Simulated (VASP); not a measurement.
# HgTe: band edges, masses and strain, part 2 of 3

Wanted: where the band edges of HgTe lie, how heavy the carriers are and how strain moves the gap. The start is a cell from a database of measured crystal structures.

VASP 6.6.1, plane waves and PAW; the level of theory is named at each step.

Still holding for the runs below: The k-mesh is coarse for a metal.

So far. Step 3 (Bands on a dense mesh): At 4.6 GPa the cell is away from the equilibrium volume of this level: left free, it would expand.

The database entry behind the starting cell differs from later determinations by our own check (about 0.5 % short), so it need not match the best structure at ambient conditions.

## Step 4: Bands with spin-orbit coupling

This step: PBE, spin-orbit coupling; plane waves and PAW (Hg, Te) (VASP 6.6.1).

Spin-orbit coupling can split and shift the band edges, more so for heavy elements, so the bands are solved again with spinors.

INCAR reads:

```
SYSTEM = HgTe
PREC = Accurate
ENCUT = 400
EDIFF = 1E-06
NELM = 100
ISMEAR = 0
SIGMA = 0.02
LREAL = .FALSE.
ALGO = Normal
GGA = PE
LNONCOLLINEAR = .TRUE.
MAGMOM = 0 0 0 0 0 0
NBANDS = 30
GGA_COMPAT = .FALSE.
LASPH = .TRUE.
LSORBIT = .TRUE.
LORBIT = 11
LWAVE = .FALSE.
LCHARG = .FALSE.
KPAR = 4
ISIF = 2
```

POSCAR reads:

```
HgTe
1.0
    0.0000000000      3.2145000000      3.2145000000
    3.2145000000      0.0000000000      3.2145000000
    3.2145000000      3.2145000000      0.0000000000
Hg Te
1 1
Direct
    0.0000000000      0.0000000000      0.0000000000
    0.7500000000      0.7500000000      0.7500000000
```

KPOINTS reads:

```
Automatic mesh
0
Gamma
8 8 8
0 0 0
```

KPOINTS_OPT reads:

```
Line mode
16
Line-mode
Reciprocal
  0.00000000   0.00000000   0.00000000 GAMMA
  0.50000000   0.00000000   0.50000000 X

  0.50000000   0.00000000   0.50000000 X
  0.50000000   0.25000000   0.75000000 W

  0.50000000   0.25000000   0.75000000 W
  0.37500000   0.37500000   0.75000000 K

  0.37500000   0.37500000   0.75000000 K
  0.00000000   0.00000000   0.00000000 GAMMA

  0.00000000   0.00000000   0.00000000 GAMMA
  0.50000000   0.50000000   0.50000000 L

  0.50000000   0.50000000   0.50000000 L
  0.62500000   0.25000000   0.62500000 U

  0.62500000   0.25000000   0.62500000 U
  0.50000000   0.25000000   0.75000000 W

  0.50000000   0.25000000   0.75000000 W
  0.50000000   0.50000000   0.50000000 L

  0.50000000   0.50000000   0.50000000 L
  0.37500000   0.37500000   0.75000000 K

  0.62500000   0.25000000   0.62500000 U
  0.50000000   0.00000000   0.50000000 X
```

Potentials, in the order of the species: Hg and Te (PBE family, release 64).

The run is started by

```sh
$ mpirun -np 4 vasp_ncl
```

Output:

```text
[... set-up lines as in an earlier step ...]
 entering main loop
       N       E                     dE             d eps       ncg     rms          rms(c)
DAV:   1     0.997210542740E+02    0.99721E+02   -0.68471E+03  2588   0.849E+02
DAV:   2     0.297284144935E+00   -0.99424E+02   -0.95151E+02  2882   0.232E+02
DAV:   3    -0.411787456851E+01   -0.44152E+01   -0.43848E+01  3032   0.490E+01
DAV:   4    -0.417110777218E+01   -0.53233E-01   -0.53220E-01  3276   0.494E+00
DAV:   5    -0.417163352576E+01   -0.52575E-03   -0.52574E-03  3024   0.500E-01    0.975E+00
DAV:   6    -0.396403278631E+01    0.20760E+00   -0.39707E-01  2832   0.942E+00    0.724E+00
DAV:   7    -0.395897151050E+01    0.50613E-02   -0.14057E-01  2856   0.261E+00    0.321E+00
DAV:   8    -0.395790263254E+01    0.10689E-02   -0.10469E-02  2838   0.115E+00    0.119E+00
DAV:   9    -0.395772321564E+01    0.17942E-03   -0.93732E-04  2910   0.282E-01    0.382E-01
DAV:  10    -0.395779442476E+01   -0.71209E-04   -0.47580E-04  2892   0.265E-01    0.826E-02
DAV:  11    -0.395779749744E+01   -0.30727E-05   -0.42523E-05  2910   0.867E-02    0.259E-02
DAV:  12    -0.395780465657E+01   -0.71591E-05   -0.24160E-05  3060   0.468E-02    0.223E-02
DAV:  13    -0.395780453342E+01    0.12316E-06   -0.19543E-06  2862   0.152E-02
   1 F= -.39578045E+01 E0= -.39577825E+01  d E =-.440773E-04  mag=     0.0000     0.0000     0.0000
 Start KPOINTS_OPT (optional k-point list driver)
k-point batch [1-43\160]
       N       E                     dE             ncg
DAV:   1     0.220270098145E+04   -0.14782E+05     2596
DAV:   2    -0.206285457301E+04   -0.42656E+04     2868
DAV:   3    -0.224140449552E+04   -0.17855E+03     3102
DAV:   4    -0.224356538366E+04   -0.21609E+01     3338
DAV:   5    -0.224358546478E+04   -0.20081E-01     3062
DAV:   6    -0.224358601716E+04   -0.55238E-03     3336
DAV:   7    -0.224358603096E+04   -0.13798E-04     2784
DAV:   8    -0.224358603140E+04   -0.44024E-06     2098
[...]
k-point batch [130-160\160]
       N       E                     dE             ncg
DAV:   1     0.674639845050E+04   -0.12767E+05     1868
DAV:   2     0.371654438381E+04   -0.30299E+04     2098
DAV:   3     0.359147220851E+04   -0.12507E+03     2256
DAV:   4     0.359003812732E+04   -0.14341E+01     2356
DAV:   5     0.359002586908E+04   -0.12258E-01     2134
DAV:   6     0.359002554213E+04   -0.32694E-03     2374
DAV:   7     0.359002553282E+04   -0.93110E-05     1916
DAV:   8     0.359002553251E+04   -0.31282E-06     1548
```

The job ended after 2.9 min (4 MPI ranks of Intel Xeon Platinum 8488C (Sapphire Rapids), shared host; peak memory 1.5 GiB).

From OUTCAR (step 4):

```text
The static configuration has the point symmetry T_d .

 Found     43 irreducible k-points:

   k-points           NKPTS =     43   k-points in BZ     NKDIM =     43   number of bands    NBANDS=     30

   NELECT =      18.0000    total number of electrons

 E-fermi :   3.5226

 k-point     1 :       0.0000    0.0000    0.0000
  band No.  band energies     occupation
    ...
     12      -3.1437      1.00000
     13       2.5898      1.00000
     14       2.5898      1.00000
     15       2.7778      1.00000
     16       2.7778      1.00000
     17       3.5226      0.50000
     18       3.5226      0.50000
     19       3.5226      0.50000
     20       3.5226      0.50000
     21       6.6755      0.00000
    ...

 k-point     2 :       0.1250    0.0000    0.0000
  band No.  band energies     occupation
    ...
     14       1.4127      1.00000
     15       2.8020      1.00000
     16       2.8020      1.00000
     17       3.3026      1.00000
     18       3.3778      1.00000
     19       3.9837      0.00000
     20       3.9837      0.00000
     21       6.9678      0.00000
     22       6.9678      0.00000
     23       7.7246      0.00000
    ...

  Total        1.7960759      1.7960759      1.7960759      0.0000000      0.0000000     -0.0000000
  in kB       43.3176605     43.3176605     43.3176605      0.0000000      0.0000000     -0.0000000
  external PRESSURE =      43.3176605 kB  Pullay stress =       0.0000000 kB

  FREE ENERGIE OF THE ION-ELECTRON SYSTEM (eV)
  ---------------------------------------------------
  free  energy   TOTEN  =        -3.9578045334 eV

  energy  without entropy=       -3.9577604561  energy(sigma->0) =       -3.95778249

 Spin-Orbit-Coupling matrix elements
 Ion:    1  E_soc:     -0.6032671
 Ion:    2  E_soc:     -0.2157730

 total charge
# of ion       s       p       d       tot
------------------------------------------
    1        0.754   0.446   9.355  10.555
    2        1.368   1.984   0.036   3.388
--------------------------------------------------
tot          2.122   2.430   9.391  13.943

 magnetization (x)
# of ion       s       p       d       tot
------------------------------------------
    1       -0.000  -0.000   0.000  -0.000
    2        0.000  -0.000  -0.000  -0.000
--------------------------------------------------
tot         -0.000  -0.000   0.000  -0.000

 magnetization (y)
# of ion       s       p       d       tot
------------------------------------------
    1        0.000  -0.000   0.000  -0.000
    2        0.000  -0.000   0.000  -0.000
--------------------------------------------------
tot          0.000  -0.000   0.000  -0.000

 magnetization (z)
# of ion       s       p       d       tot
------------------------------------------
    1        0.000  -0.000  -0.000  -0.000
    2       -0.000   0.000  -0.000   0.000
--------------------------------------------------
tot          0.000   0.000  -0.000  -0.000

[... 7 parts as in an earlier step ...]

[... 6 further parts left out ...]
```

LASPH is switched on together with spin-orbit coupling, so the change from the scalar run holds both.

Numbers from this step:

| Quantity | Value |
| --- | --- |
| bands | 30 |
| irreducible k-points | 43 |
| free energy (TOTEN) | -3.958 eV |
| Fermi energy | 3.523 eV |
| pressure | 4.332 GPa |

The spin moment in the PAW sphere vanishes on all atoms.

On-site spin-orbit energy by atom:

```csv
atom,on-site spin-orbit energy (eV)
Hg1,-0.603
Te2,-0.216
```

Electronic bands along the path, in eV, zero at the Fermi level; # counts the bands kept:

```csv
point,#13,#14,#15,#16,#17,#18,#19,#20
Γ,-0.74,-0.74,0.00,0.00,0.00,0.00,3.15,3.15
0.53 of the way,-1.85,-1.85,-1.65,-1.65,1.75,1.75,2.65,2.65
X,-2.72,-2.72,-2.54,-2.54,1.65,1.65,2.18,2.18
0.47 of the way,-2.95,-2.78,-2.77,-2.63,2.02,2.24,2.72,2.89
W,-3.18,-2.94,-2.90,-2.81,2.70,3.11,4.33,4.38
0.53 of the way,-3.26,-3.18,-2.49,-2.46,2.29,2.52,3.81,3.91
K,-3.30,-3.27,-2.23,-2.20,1.90,2.05,3.72,3.79
0.47 of the way,-2.31,-2.26,-0.97,-0.88,1.49,1.68,4.11,4.43
Γ,-0.74,-0.74,0.00,0.00,0.00,0.00,3.15,3.15
0.53 of the way,-1.14,-1.14,-0.67,-0.57,0.60,0.60,4.22,4.22
L,-1.55,-1.55,-1.03,-1.03,0.44,0.44,4.50,4.50
0.47 of the way,-2.54,-2.53,-1.61,-1.58,1.55,1.69,4.14,4.26
U,-3.30,-3.27,-2.23,-2.20,1.90,2.05,3.72,3.79
0.47 of the way,-3.26,-3.18,-2.49,-2.46,2.29,2.52,3.81,3.91
W,-3.18,-2.94,-2.90,-2.81,2.70,3.11,4.33,4.38
0.47 of the way,-2.91,-2.85,-1.94,-1.89,2.01,2.21,4.03,4.21
L,-1.55,-1.55,-1.03,-1.03,0.44,0.44,4.50,4.50
0.47 of the way,-2.54,-2.53,-1.61,-1.58,1.55,1.69,4.14,4.26
K,-3.30,-3.27,-2.23,-2.20,1.90,2.05,3.72,3.79
jump to U,-3.30,-3.27,-2.23,-2.20,1.90,2.05,3.72,3.79
0.47 of the way,-2.96,-2.95,-2.49,-2.48,1.77,1.90,2.65,2.74
X,-2.72,-2.72,-2.54,-2.54,1.65,1.65,2.18,2.18
```

Of the projections kept (Hg, Te), the largest for each band there; the rest of the weight can lie on other orbitals:

```csv
point,#13,#14,#15,#16,#17,#18,#19,#20
Γ,Te 0.66,Te 0.66,Te 0.75,Te 0.75,Te 0.75,Te 0.75,Hg 0.76,Hg 0.76
X,Te 0.74,Te 0.74,Te 0.67,Te 0.67,Hg 0.57,Hg 0.57,Hg 0.65,Hg 0.65
W,Te 0.68,Te 0.55,Te 0.73,Te 0.64,Te 0.57,Te 0.59,Te 0.67,Te 0.68
K,Te 0.63,Te 0.63,Te 0.70,Te 0.68,Hg 0.55,Hg 0.56,Te 0.59,Te 0.58
Γ,Te 0.66,Te 0.66,Te 0.75,Te 0.75,Te 0.75,Te 0.75,Hg 0.76,Hg 0.76
L,Te 0.65,Te 0.65,Te 0.74,Te 0.74,Hg 0.62,Hg 0.62,Hg 0.63,Hg 0.63
```

## Step 5: Orbitals for bands with HSE06

This step: PBE; plane waves and PAW (Hg, Te) (VASP 6.6.1).

The hybrid starts from PBE orbitals, which saves many expensive cycles.

INCAR reads:

```
SYSTEM = HgTe
PREC = Accurate
ENCUT = 400
EDIFF = 1E-05
NELM = 100
ISMEAR = 0
SIGMA = 0.02
LREAL = .FALSE.
ALGO = Normal
GGA = PE
NBANDS = 15
LORBIT = 11
LWAVE = .TRUE.
LCHARG = .FALSE.
KPAR = 4
```

POSCAR is that of step 4.

KPOINTS reads:

```
Automatic mesh
0
Gamma
4 4 4
0 0 0
```

The run is started by

```sh
$ mpirun -np 4 vasp_std
```

Output:

```text
[... set-up lines as in an earlier step ...]
 entering main loop
       N       E                     dE             d eps       ncg     rms          rms(c)
DAV:   1     0.889346202385E+02    0.88935E+02   -0.67232E+03   240   0.833E+02
DAV:   2    -0.622974605593E+00   -0.89558E+02   -0.85657E+02   282   0.218E+02
DAV:   3    -0.365773439503E+01   -0.30348E+01   -0.30297E+01   289   0.417E+01
DAV:   4    -0.368527337994E+01   -0.27539E-01   -0.27538E-01   366   0.367E+00
DAV:   5    -0.368532822064E+01   -0.54841E-04   -0.54840E-04   296   0.150E-01    0.798E+00
DAV:   6    -0.346714422154E+01    0.21818E+00   -0.44664E-01   275   0.928E+00    0.629E+00
DAV:   7    -0.345856724918E+01    0.85770E-02   -0.11637E-01   261   0.241E+00    0.226E+00
DAV:   8    -0.345787554571E+01    0.69170E-03   -0.12286E-02   282   0.133E+00    0.630E-01
DAV:   9    -0.345795938773E+01   -0.83842E-04   -0.78160E-04   289   0.329E-01    0.152E-01
DAV:  10    -0.345800277933E+01   -0.43392E-04   -0.98967E-05   276   0.888E-02    0.533E-02
DAV:  11    -0.345802526228E+01   -0.22483E-04   -0.47489E-05   275   0.522E-02    0.439E-02
DAV:  12    -0.345802266771E+01    0.25946E-05   -0.52080E-06   211   0.211E-02
   1 F= -.34580227E+01 E0= -.34577816E+01  d E =-.482070E-03
 writing wavefunctions
```

Run time: 5.6 s. Hardware: 4 MPI ranks; peak memory 0.63 GiB; 20 s of CPU time.

From OUTCAR (step 5):

```text
   k-points           NKPTS =      8   k-points in BZ     NKDIM =      8   number of bands    NBANDS=     15

   NELECT =      18.0000    total number of electrons

 E-fermi :   3.3075

 k-point     1 :       0.0000    0.0000    0.0000
  band No.  band energies     occupation
    ...
      6      -3.6296      2.00000
      7       2.6036      2.00000
      8       3.3014      1.33333
      9       3.3014      1.33333
     10       3.3014      1.33333
     11       7.4809      0.00000
     12       7.4809      0.00000
     13       7.4809      0.00000
     14       9.7735      0.00000
     15      12.8633      0.00000

  Total        2.1103673      2.1103673      2.1103673     -0.0000000      0.0000000      0.0000000
  in kB       50.8977231     50.8977231     50.8977231     -0.0000000      0.0000000      0.0000000
  external PRESSURE =      50.8977231 kB  Pullay stress =       0.0000000 kB

  FREE ENERGIE OF THE ION-ELECTRON SYSTEM (eV)
  ---------------------------------------------------
  free  energy   TOTEN  =        -3.4580226677 eV

  energy  without entropy=       -3.4575405980  energy(sigma->0) =       -3.45778163

[... 7 parts as in an earlier step ...]

[... 10 further parts left out ...]
```

This step gave:

- SCF cycles: 12
- bands: 15
- irreducible k-points: 8
- free energy (TOTEN): -3.458 eV
- energy at zero smearing: -3.458 eV
- Fermi energy: 3.308 eV
- pressure: 5.090 GPa

The run ends at a pressure of 5.09 GPa.

[end of part 2 of 3]

[Lines on the potential files, build, host, timing and source positions are cut from VASP's logs without a mark.]

[Logs are printed without paths, hosts, clocks, repeated set-up lines and the standing remarks that a program may print on its own settings, such as how far it seeks lower states.]

[Hosts, paths, dates, database ids (printed as entryN), source tags and the programs' standing remarks are cut or masked in the printed files.]

[In band tables of VASP the shares of atoms and orbitals are scaled to a sum of 1 inside the atoms' spheres.]
